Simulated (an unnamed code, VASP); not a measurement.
# Zr3N4 (Pnma): VASP beside the unnamed code, part 3 of 3

Wanted: the spread between two codes on one cell, functional and k mesh. Of the first pair: The structure shown is the start of the unnamed-code relaxation below; VASP solves that cell, so the two are compared at the walk's first step.

VASP 6.6.1 and the unnamed code.

So far. Step 3 (VASP: single point, PBE, start cell, pair 1): The run ends at a pressure of 1.61 GPa, with forces up to 0.092 eV/Å.

### Step 5. The unnamed code: relaxation, PBE

This run makes the geometry at which the two programs are then compared. The cell compared in this pair holds 350.67 Å³, against 348.38 Å³ for the pair before.

The structure compared here is the end of the unnamed-code relaxation.

This is the run of step 2 again, met here at its other cell.

### Step 6. VASP: single point, PBE, relaxed cell, pair 2

The same cell, functional, mesh and smearing now go to VASP, with its own data sets.

INCAR reads:

```
SYSTEM = Zr3N4
PREC = Accurate
ENCUT = 600
EDIFF = 1E-06
NELM = 120
ISMEAR = -1
SIGMA = 0.01
LREAL = .FALSE.
ALGO = Normal
GGA = PE
NBANDS = 132
LASPH = .TRUE.
LORBIT = 11
LWAVE = .FALSE.
LCHARG = .FALSE.
ISIF = 2
GGA_COMPAT = .FALSE.
EFERMI = MIDGAP
KPAR = 4
```

POSCAR reads:

```
Zr3N4
1.0
    9.8372501449      0.0000000000      0.0000000000
    0.0000000000      3.2879443549      0.0000000000
    0.0000000000      0.0000000000     10.8417150708
Zr N
12 16
Direct
    0.7300903809      0.2500000000      0.6468797129
    0.2699096191      0.7500000000      0.3531202871
    0.2300903809      0.2500000000      0.8531202871
    0.7699096191      0.7500000000      0.1468797129
    0.6071076342      0.2500000000      0.9066723593
    0.3928923658      0.7500000000      0.0933276407
    0.1071076342      0.2500000000      0.5933276407
    0.8928923658      0.7500000000      0.4066723593
    0.5693551272      0.2500000000      0.3751513119
    0.4306448728      0.7500000000      0.6248486881
    0.0693551272      0.2500000000      0.1248486881
    0.9306448728      0.7500000000      0.8751513119
    0.3971067331      0.2500000000      0.9719038266
    0.6028932669      0.7500000000      0.0280961734
    0.8971067331      0.2500000000      0.5280961734
    0.1028932669      0.7500000000      0.4719038266
    0.0062879932      0.2500000000      0.7746052357
    0.9937120068      0.7500000000      0.2253947643
    0.5062879932      0.2500000000      0.7253947643
    0.4937120068      0.7500000000      0.2746052357
    0.8567182340      0.2500000000      0.0179569527
    0.1432817660      0.7500000000      0.9820430473
    0.3567182340      0.2500000000      0.4820430473
    0.6432817660      0.7500000000      0.5179569527
    0.7374073971      0.7500000000      0.7849060982
    0.2625926029      0.2500000000      0.2150939018
    0.2374073971      0.7500000000      0.7150939018
    0.7625926029      0.2500000000      0.2849060982
```

KPOINTS reads:

```
Automatic mesh
0
Gamma
3 8 3
0 0 0
```

PAW data sets: Zr_sv and N (PBE family, release 64).

Started as:

```sh
$ mpirun -np 4 vasp_std
```

What it wrote:

```text
[banner, memory and clock lines left out]
running    4 mpi-ranks, on    1 nodes
[...]
[... a notice as in an earlier step ...]

 LDA part: xc-table for (Slater+PW92), standard interpolation
 POSCAR, INCAR and KPOINTS ok, starting setup
[...]
entering main loop
       N       E                     dE             d eps       ncg     rms          rms(c)
DAV:   1     0.255046706095E+04    0.25505E+04   -0.13060E+05  5280   0.192E+03
DAV:   2    -0.407704073411E+02   -0.25912E+04   -0.24965E+04  6008   0.541E+02
DAV:   3    -0.323465057944E+03   -0.28269E+03   -0.28001E+03  7592   0.154E+02
DAV:   4    -0.341853220492E+03   -0.18388E+02   -0.18366E+02  7992   0.348E+01
[...]
DAV:  14    -0.279483103963E+03   -0.50512E-06   -0.40124E-05  6936   0.184E-02    0.957E-03
DAV:  15    -0.279483107777E+03   -0.38144E-05   -0.68258E-06  5640   0.810E-03    0.353E-03
DAV:  16    -0.279483108055E+03   -0.27811E-06   -0.74766E-07  3368   0.309E-03
   1 F= -.27948311E+03 E0= -.27948311E+03  d E =0.000000E+00
```

From OUTCAR (step 6):

```text
  Total        0.1620980      0.2875842      0.2460050     -0.0000000      0.0000000      0.0000000
  in kB        0.7406142      1.3139517      1.1239793     -0.0000000      0.0000000      0.0000000
  external PRESSURE =       1.0595150 kB  Pullay stress =       0.0000000 kB

 POSITION                                       TOTAL-FORCE (eV/Angst)
 -----------------------------------------------------------------------------------
      7.18208      0.82199      7.01329         0.000232     -0.000000      0.004170
      2.65517      2.46596      3.82843        -0.000232     -0.000000     -0.004170
      2.26346      0.82199      9.24929         0.000232     -0.000000     -0.004170
      7.57379      2.46596      1.59243        -0.000232      0.000000      0.004170
      5.97227      0.82199      9.82988         0.010539      0.000000     -0.015160
      3.86498      2.46596      1.01183        -0.010539     -0.000000      0.015160
      1.05364      0.82199      6.43269         0.010539     -0.000000      0.015160
      8.78361      2.46596      4.40903        -0.010539      0.000000     -0.015160
      5.60089      0.82199      4.06728         0.003890     -0.000000      0.010174
      4.23636      2.46596      6.77443        -0.003890      0.000000     -0.010174
      0.68226      0.82199      1.35357         0.003890     -0.000000     -0.010174
      9.15499      2.46596      9.48814        -0.003890      0.000000      0.010174
      3.90644      0.82199     10.53710         0.008455     -0.000000     -0.006498
      5.93081      2.46596      0.30461        -0.008455      0.000000      0.006498
[...]
-----------------------------------------------------------------------------------
    total drift:                                0.000000     -0.000000      0.000000

  FREE ENERGIE OF THE ION-ELECTRON SYSTEM (eV)
  ---------------------------------------------------
  free  energy   TOTEN  =      -279.4831080551 eV

  energy  without entropy=     -279.4831080551  energy(sigma->0) =     -279.48310806

[... 1 part as in an earlier step ...]

[... 2 further parts left out ...]
[key lines of the parts left out:]
E-fermi :   9.0935
```

The run ends at a pressure of 0.11 GPa, with forces up to 0.018 eV/Å.

### Step 7. Comparison

What differs besides the data sets and the points named for the pairs above, as far as they apply: the cutoff is 420 eV in the unnamed code and 600 eV in VASP; the unnamed code's pressure holds a Pulay correction, VASP's none. Total energies have different zeros and are not compared.

Compared:

| quantity | unnamed code | VASP | difference |
| --- | --- | --- | --- |
| pressure (GPa) | 0.00 | 0.11 | -0.11 |
| gap on the k mesh (eV) | 1.077 | 1.077 | 0.000 |

The largest component of a force difference here is 15 meV/Å. A gap on the mesh is an upper bound, since the band edges may lie between its points.

### Step 8. What came out

```
r.m.s. force difference (single point, PBE, start cell, pair 1)           : 5.9 meV/Å
difference in gap on the k mesh (single point, PBE, relaxed cell, pair 2) : 1.1e-4 eV
```

In words: The r.m.s. force difference is 5.9 meV/Å (single point, PBE, start cell, pair 1), within the 12 meV/Å picked in this series as the mark of a large difference. Such differences can come from data sets, numerical settings and the points named under the comparisons, not from the functional's error against experiment.

[Lines on the potential files, build, host, timing and source positions are cut from VASP's logs without a mark.]

[Logs are printed without paths, hosts, clocks, repeated set-up lines and the standing remarks that a program may print on its own settings, such as how far it seeks lower states.]

[Hosts, paths, dates, database ids (printed as entryN), source tags and the programs' standing remarks are cut or masked in the printed files.]

[VASP runs that did not converge can be left out without a line of their own.]
